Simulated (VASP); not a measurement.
# La2PI2 (P-3m1) in VASP: a series of runs, part 2 of 2

VASP 6.6.1. The steps go on from the part before.

## (4) Relaxation of cell and atoms, PBEsol

This run uses another cell than the first one, of 36.49 Å³/atom.

File INCAR:

```
ALGO = Normal
EDIFF = 1E-6
EDIFFG = -0.005
ENCUT = 600
GGA = PS
IBRION = 2
ISIF = 3
ISMEAR = 0
LASPH = True
LCHARG = False
LREAL = False
LWAVE = False
NELM = 80
NSW = 100
PREC = Accurate
SIGMA = 0.05
```

File KPOINTS:

```
k-points
0
Gamma
  9 9 4
```

File POSCAR:

```
La2PI2
1.0
    4.3550053100      0.0000000000      0.0000000000
   -2.1775026500      3.7715452300      0.0000000000
    0.0000000000      0.0000000000     11.1086167900
I La P
2 2 1
Direct
    0.6666666667      0.3333333333      0.6616501300
    0.3333333333      0.6666666667      0.3383498700
    0.3333333333      0.6666666667      0.8545890200
    0.6666666667      0.3333333333      0.1454109800
    0.0000000000      0.0000000000      0.0000000000
```

Potentials or basis: VASP PAW PBE potentials, release 64 (I, La, P).

The run is started by

```
$ cat potpaw_PBE.64/I/POTCAR potpaw_PBE.64/La/POTCAR potpaw_PBE.64/P/POTCAR > POTCAR
$ mpirun -np 1 vasp_std > vasp.out
```

OUTCAR:

```text
EDIFF = 1E-6
   EDIFFG = -0.005
   ENCUT = 600
   GGA = PS
   IBRION = 2
   ISIF = 3
   ISMEAR = 0
   LASPH = True
   LREAL = False
   NELM = 80
   NSW = 100
   PREC = Accurate

 ion  position               nearest neighbor table
   1  0.667  0.333  0.662-   3 3.30   3 3.30   3 3.30
   2  0.333  0.667  0.338-   4 3.30   4 3.30   4 3.30
   3  0.333  0.667  0.855-   5 2.99   5 2.99   5 2.99   1 3.30   1 3.30   1 3.30
   4  0.667  0.333  0.145-   5 2.99   5 2.99   5 2.99   2 3.30   2 3.30   2 3.30
   5  0.000  0.000  0.000-   3 2.99   4 2.99   3 2.99   4 2.99   4 2.99   3 2.99

  LATTYP: Found a hexagonal cell.
 ALAT       =     4.3550053100
 C/A-ratio  =     2.5507699760

  Lattice vectors:

 A1 = (   4.3550053100,   0.0000000000,   0.0000000000)
 A2 = (  -2.1775026500,   3.7715452300,   0.0000000000)
 A3 = (   0.0000000000,   0.0000000000,  11.1086167900)

Analysis of symmetry for initial positions (statically):
=====================================================================
 Subroutine PRICEL returns:
 Original cell was already a primitive cell.

 Routine SETGRP: Setting up the symmetry group for a
 hexagonal supercell.

 Subroutine GETGRP returns: Found 12 space group operations
 (whereof 12 operations were pure point group operations)
 out of a pool of 24 trial point group operations.

The static configuration has the point symmetry D_3d.

Analysis of symmetry for dynamics (positions and initial velocities):
=====================================================================
 Subroutine PRICEL returns:
 Original cell was already a primitive cell.

 Routine SETGRP: Setting up the symmetry group for a
 hexagonal supercell.

 Subroutine GETGRP returns: Found 12 space group operations
 (whereof 12 operations were pure point group operations)
 out of a pool of 24 trial point group operations.

The dynamic configuration has the point symmetry D_3d.

 Subroutine INISYM returns: Found 12 space group operations
 (whereof 12 operations are pure point group operations),
 and found     1 'primitive' translations

----------------------------------------------------------------------------------------

                                     Primitive cell

  volume of cell :     182.4601

  direct lattice vectors                    reciprocal lattice vectors
     4.355005310  0.000000000  0.000000000     0.229620845  0.132571657  0.000000000
    -2.177502650  3.771545230  0.000000000     0.000000000  0.265143314  0.000000000
     0.000000000  0.000000000 11.108616790     0.000000000  0.000000000  0.090020209

  length of vectors
     4.355005310  4.355005306 11.108616790     0.265143313  0.265143314  0.090020209

  position of ions in fractional coordinates (direct lattice)
     0.666666667  0.333333333  0.661650130
     0.333333333  0.666666667  0.338349870
     0.333333333  0.666666667  0.854589020
     0.666666667  0.333333333  0.145410980
     0.000000000  0.000000000  0.000000000

  ion indices of the primitive-cell ions
   primitive index   ion index
                 1           1
                 2           2
                 3           3
[... 66 lines left out ...]
   ISTART =      0    job   : 0-new  1-cont  2-samecut
   ICHARG =      2    charge: 1-file 2-atom 10-const
   ISPIN  =      1    spin polarized calculation?
   LNONCOLLINEAR =      F non collinear calculations
   LSORBIT =      F    spin-orbit coupling
   LASPH  =      T    aspherical Exc in radial PAW
   ENCUT  =  600.0 eV  44.10 Ry    6.64 a.u.   8.70  8.70 22.19*2*pi/ulx,y,z
   NELM   =     80;   NELMIN=  2; NELMDL= -5     # of ELM steps
   EDIFF  = 0.1E-05   stopping-criterion for ELM
   LREAL  =      F    real-space projection
   EDIFFG = -.5E-02   stopping-criterion for IOM
   NSW    =    100    number of steps for IOM
   IBRION =      2    ionic relax: 0-MD 1-quasi-New 2-CG
   NFREE  =      1    steps in history (QN), initial steepest desc. (CG)
   ISIF   =      3    stress and relaxation
   ISYM   =      2    0-nonsym 1-usesym 2-fastsym
   POTIM  = 0.5000    time-step for ionic-motion
   TEBEG  =    0.0;   TEEND  =   0.0 temperature during run
   PSTRESS=    0.0 pullay stress
   NELECT =      41.0000    total number of electrons
   NUPDOWN=      -1.0000    fix difference up-down
   EMIN   =  10.00;   EMAX   =-10.00  energy-range for DOS
   EFERMI =   0.00;   METHOD = LEGACY
   ISMEAR =     0;   SIGMA  =   0.05  broadening in eV -4-tet -1-fermi 0-gaus
   EFERMI_NEDOS =   21; number of points for ismear=-14 and -15
   IALGO  =     38    algorithm
   IMIX   =      4    mixing-type and parameters
     AMIX     =   0.40;   BMIX     =  1.00
     AMIX_MAG =   1.60;   BMIX_MAG =  1.00
  volume/ion in A,a.u.               =      36.49       246.26
  Fermi-wavevector in a.u.,A,eV,Ry     =   0.995283  1.880813 13.477784  0.990589
  Thomas-Fermi vector in A             =   2.127293
   LORBIT       =      0    0 simple, 1 ext, 2 COOP (PROOUT), +10 PAW based schemes
   GGA     = PS    functional components
   LHFCALC =     F    Hartree Fock is set to
   AEXX    =    0.0000 exact exchange contribution
   IVDW    =     0    specifies the selected vdW correction
   LEPSILON=     F    determine dielectric tensor
   LRPA    =     F    only Hartree local field effects (RPA)
 conjugate gradient relaxation of ions
 non-spin polarized calculation
 Gauss-broadening in eV      SIGMA  =   0.05
  energy-cutoff  :      600.00
  volume of cell :      182.46
 maximum number of plane-waves:      6112
 NGX is ok and might be reduce to    36
   NGX = 17   NGY = 17   NGZ = 45

--------------------------------------- Ionic step        1  -------------------------------------------

 number of electron      41.0000002 magnetization

 Free energy of the ion-electron system (eV)
  ---------------------------------------------------
  ext. energy  EPLUGINS =         0.00000000
  ---------------------------------------------------
  free energy    TOTEN  =       -27.89854417 eV

  energy without entropy =      -27.89399749  energy(sigma->0) =      -27.89627083

------------------------ aborting loop because EDIFF is reached ----------------------------------------

  FORCE on cell =-STRESS in cart. coord.  units (eV):
  Direction    XX          YY          ZZ          XY          YZ          ZX
  --------------------------------------------------------------------------------------
  -------------------------------------------------------------------------------------
  Total       -2.6605741     -2.6605741     -2.4954429     -0.0000000      0.0000000      0.0000000
  in kB      -23.3624266    -23.3624266    -21.9124137     -0.0000000      0.0000000      0.0000000
  external PRESSURE =     -22.8790890 kB  Pullay stress =       0.0000000 kB
[... 98 lines left out ...]
  FREE ENERGIE OF THE ION-ELECTRON SYSTEM (eV)
  ---------------------------------------------------
  free  energy   TOTEN  =       -27.9656283024 eV

  energy  without entropy=      -27.9615467545  energy(sigma->0) =      -27.96358753

[... ionic steps 4 to 8 ...]

--------------------------------------- Ionic step        9  -------------------------------------------

 number of electron      40.9999998 magnetization

------------------------ aborting loop because EDIFF is reached ----------------------------------------
[... 73 lines left out ...]
--------------------------------------- Ionic step       11  -------------------------------------------

 number of electron      40.9999998 magnetization

 Free energy of the ion-electron system (eV)
  ---------------------------------------------------
  ext. energy  EPLUGINS =         0.00000000
  ---------------------------------------------------
  free energy    TOTEN  =       -27.96685649 eV

  energy without entropy =      -27.96274516  energy(sigma->0) =      -27.96480083

 E-fermi :   5.9586     XC(G=0):  -8.9943

 val. band max:        5.9476098670   @ k =   0.2222   0.0000   0.2500
 cond. band min:       5.9694126362   @ k =   0.2222   0.0000   0.0000
 fundamental gap:      0.0218027692
 Fermi energy:         5.9586271859

 k-point     1 :       0.0000    0.0000    0.0000
  band No.  band energies     occupation
      1     -26.8291      2.00000
      2     -26.7839      2.00000
      3     -11.0397      2.00000
      4     -10.5842      2.00000
      5     -10.4266      2.00000
      6     -10.4266      2.00000
[... 637 lines left out ...]
     23       7.6104      0.00000
     24       7.6521      0.00000

 [... further k-points ...]

------------------------ aborting loop because EDIFF is reached ----------------------------------------

  FORCE on cell =-STRESS in cart. coord.  units (eV):
  Direction    XX          YY          ZZ          XY          YZ          ZX
  --------------------------------------------------------------------------------------
  -------------------------------------------------------------------------------------
  Total       -0.0172846     -0.0172846     -0.0063068     -0.0000000     -0.0000000      0.0000000
  in kB       -0.1594711     -0.1594711     -0.0581878     -0.0000000     -0.0000000      0.0000000
  external PRESSURE =      -0.1257100 kB  Pullay stress =       0.0000000 kB
[... 20 lines left out ...]
  FREE ENERGIE OF THE ION-ELECTRON SYSTEM (eV)
  ---------------------------------------------------
  free  energy   TOTEN  =       -27.9668564950 eV

  energy  without entropy=      -27.9627451562  energy(sigma->0) =      -27.96480083

 reached required accuracy - stopping structural energy minimisation
```

Run time: 15 min. Hardware: 1 thread of Intel Xeon 6975P-C (Granite Rapids), shared host; peak memory 0.54 GiB.

What came out:

* Free energy: -27.9669 eV
* Relaxed volume: 34.73 Å³/atom
* Relaxed cell: a = 4.272 Å, b = 4.272 Å, c = 10.987 Å, α = 90.00°, β = 90.00°, γ = 120.00°
* Space group after relaxing (to 0.1 Å): P-3m1 (No. 164)
* Energy gained by relaxing: 13.7 meV/atom
* Ionic steps: 11
* Pressure after relaxing: 0.0 GPa
* Largest force after relaxing: 0.005 eV/Å
* Band gap on the k mesh: zero (an odd number of electrons rules out a gap without spin polarisation)

Forces on the atoms (eV/Å):
```
I    0.000  0.000 -0.005
I    0.000  0.000  0.005
La   0.000  0.000 -0.004
La   0.000  0.000  0.004
P    0.000  0.000  0.000
```

The path:
```tsv
step	energy change (eV)	largest force (eV/Å)	pressure (GPa)	volume (Å³)
1	0.0000	0.3001	-2.29	182.46
2	-0.0429	0.2055	1.58	169.04
3	-0.0671	0.0704	-0.01	173.87
4	-0.0671	0.0715	0.05	173.70
5	-0.0679	0.0253	0.05	173.62
6	-0.0682	0.0236	0.05	173.56
7	-0.0682	0.0252	0.05	173.54
8	-0.0683	0.0073	-0.05	173.83
9	-0.0683	0.0087	-0.04	173.77
10	-0.0683	0.0105	-0.03	173.75
11	-0.0683	0.0046	-0.01	173.66
```

Final structure:
```
I La P
1.0
     4.27204    0.00000    0.00000
    -2.13602    3.69969    0.00000
     0.00000    0.00000   10.98723
I La P
2 2 1
Direct
  0.66667 0.33333 0.66228
  0.33333 0.66667 0.33772
  0.33333 0.66667 0.85422
  0.66667 0.33333 0.14578
  0.00000 0.00000 0.00000
```

Caveat: the PAW data sets were made with another functional, which shifts forces and pressure a little; spin-orbit coupling is left out, which moves the levels of the heavy elements; an odd number of electrons without spin polarisation forces a metal; a magnetic or distorted state may lie lower.

## (5) Overview

```tsv
task	cell	k mesh	cutoff (eV)	gap on the mesh (eV)	pressure (GPa)
single point	a = 4.272, b = 4.272, c = 10.967 Å, angles 90.0, 90.0, 120.0°, 5 atoms, atomic positions A	9 × 9 × 4	520	none	0.0
single point	a = 8.545, b = 8.545, c = 10.967 Å, angles 90.0, 90.0, 120.0°, 20 atoms, atomic positions B	3 × 3 × 2, shifted	520	none	0.0
relaxation of cell and atoms	relaxed from a = 4.355, b = 4.355, c = 11.109 Å, angles 90.0, 90.0, 120.0°, 5 atoms, atomic positions C	9 × 9 × 4	600	none	0.0
```

Alike in all rows: level PBEsol; potentials or basis VASP PAW PBE potentials, release 64 (I, La, P); no spin polarisation; smearing gaussian 0.05 eV.

Caveats: the PAW data sets were made with another functional, which shifts forces and pressure a little; spin-orbit coupling is left out, which moves the levels of the heavy elements; an odd number of electrons without spin polarisation forces a metal (at least some runs); a magnetic or distorted state may lie lower (at least some runs).

Absolute energies hang on the potentials; compare differences alone.

The gap in the log of VASP goes by the Fermi energy; the results here count the filled bands.